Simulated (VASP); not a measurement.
**Tl2SnCl6: single point with PBEsol**

The system is Tl2SnCl6.

```
Sn Tl Cl
1.0
     0.00000    4.94243    4.94243
     4.94243    0.00000    4.94243
     4.94243    4.94243    0.00000
Sn Tl Cl
1 2 6
Direct
  0.00000 0.00000 0.00000
  0.25000 0.25000 0.25000
  0.75000 0.75000 0.75000
  0.75313 0.24687 0.24687
  0.24687 0.75313 0.24687
  0.24687 0.75313 0.75313
  0.75313 0.24687 0.75313
  0.24687 0.24687 0.75313
  0.75313 0.75313 0.24687
```

```json
{"Program": "VASP 6.6.1", "Task": "single point", "Functional": "PBEsol", "Potentials or basis": "VASP PAW PBE potentials, release 64 (Sn_d, Tl_d, Cl)", "Cutoff": "520 eV", "k mesh": "5 × 5 × 5", "Occupations": "fermi-dirac, width 0.0759 eV", "Spin": "no spin polarisation"}
```

```json
{
 "Pressure": "-0.1 GPa",
 "Band gap on the k mesh": "2.30 eV (least direct gap 2.31 eV)"
}
```

Levels at points of the mesh, in eV from the valence-band top:
| k point | band 39 | band 40 | band 41 | band 42 | band 43 | band 44 |
| --- | --- | --- | --- | --- | --- | --- |
| (0.00, 0.00, 0.00) | -0.01 | -0.01 | -0.01 | 2.30 | 6.43 | 6.43 |

It took 2.4 min on 1 thread of Intel(R) Xeon(R) Platinum 8124M CPU @ 3.00GHz (Skylake/Cascade Lake), on a shared host, peak memory 0.45 GiB.

Caveat: the PAW data sets were made with another functional, which shifts forces and pressure a little; spin-orbit coupling is left out, which moves the levels of the heavy elements; an odd mesh through Γ misses points on the zone boundary, where band edges can lie.
